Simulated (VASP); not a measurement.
BaLiMg6 under changes of volume

One of the cells (28.419 Å³/atom); the others are scaled copies at fixed shape and fractional positions:

```
CELL_PARAMETERS angstrom
5.20852 0.00000 0.00000
0.00000 3.30585 6.60198
0.00000 -3.30585 6.60198
ATOMIC_POSITIONS crystal
Ba 0.50000 0.70057 0.70057
Mg 0.50000 0.13490 0.13490
Mg 0.50000 0.19581 0.67265
Mg 0.50000 0.67265 0.19581
Mg 0.00000 0.30614 0.30614
Mg 0.00000 0.31109 0.81007
Mg 0.00000 0.81007 0.31109
Li 0.00000 0.86877 0.86877
```

The cell comes from a database or a generator and needn't be the stable form of this composition.

```yaml
Program: VASP 6.6.1
Functional: PBE
Potentials_or_basis: VASP PAW PBE potentials, release 64 (Ba_sv, Mg, Li_sv)
Cutoff: 520 eV
k_mesh: 5 × 5 × 5
Occupations: fermi-dirac, width 0.05 eV
Spin: no spin polarisation
```

```csv
volume (Å³/atom),energy over the lowest point (meV/atom),largest force (eV/Å)
26.190,6.78,0.136
26.748,?,?
27.305,0.00,0.063
28.419,0.60,0.096
28.976,3.24,0.114
29.534,7.26,0.130
```

Q: What does the run at 26.748 Å³/atom give?

A: Energy over the lowest point 2.38 meV/atom; largest force 0.098 eV/Å.

Worked out: A Birch-Murnaghan fit of order 3 (a polynomial in V^(-2/3)) to the other rows has its minimum at 27.75 Å³/atom with B0 = V·E''(V) = 24 GPa and B' = 3.9 at fixed shape and positions, which overstates the stiffness. It gives 2.37 meV/atom at 26.748 Å³/atom, against the run's 2.38.

Energies are extrapolated to zero smearing.

Caveats: the cutoff is under 1.25 times the usual one of these potentials, so pressure, stress and relaxed cells hold a basis-set (Pulay) error.

Cost: 6 timed runs behind this (PBE equation of state; inputs of 8 atoms) took 2.7 to 3.8 min of wall time each (median 2.9 min), on one MPI rank of Intel Xeon Platinum 8259CL (Skylake/Cascade Lake). Launch command: `mpirun -np 1 vasp_std > vasp.out`. The hosts were shared with other jobs.
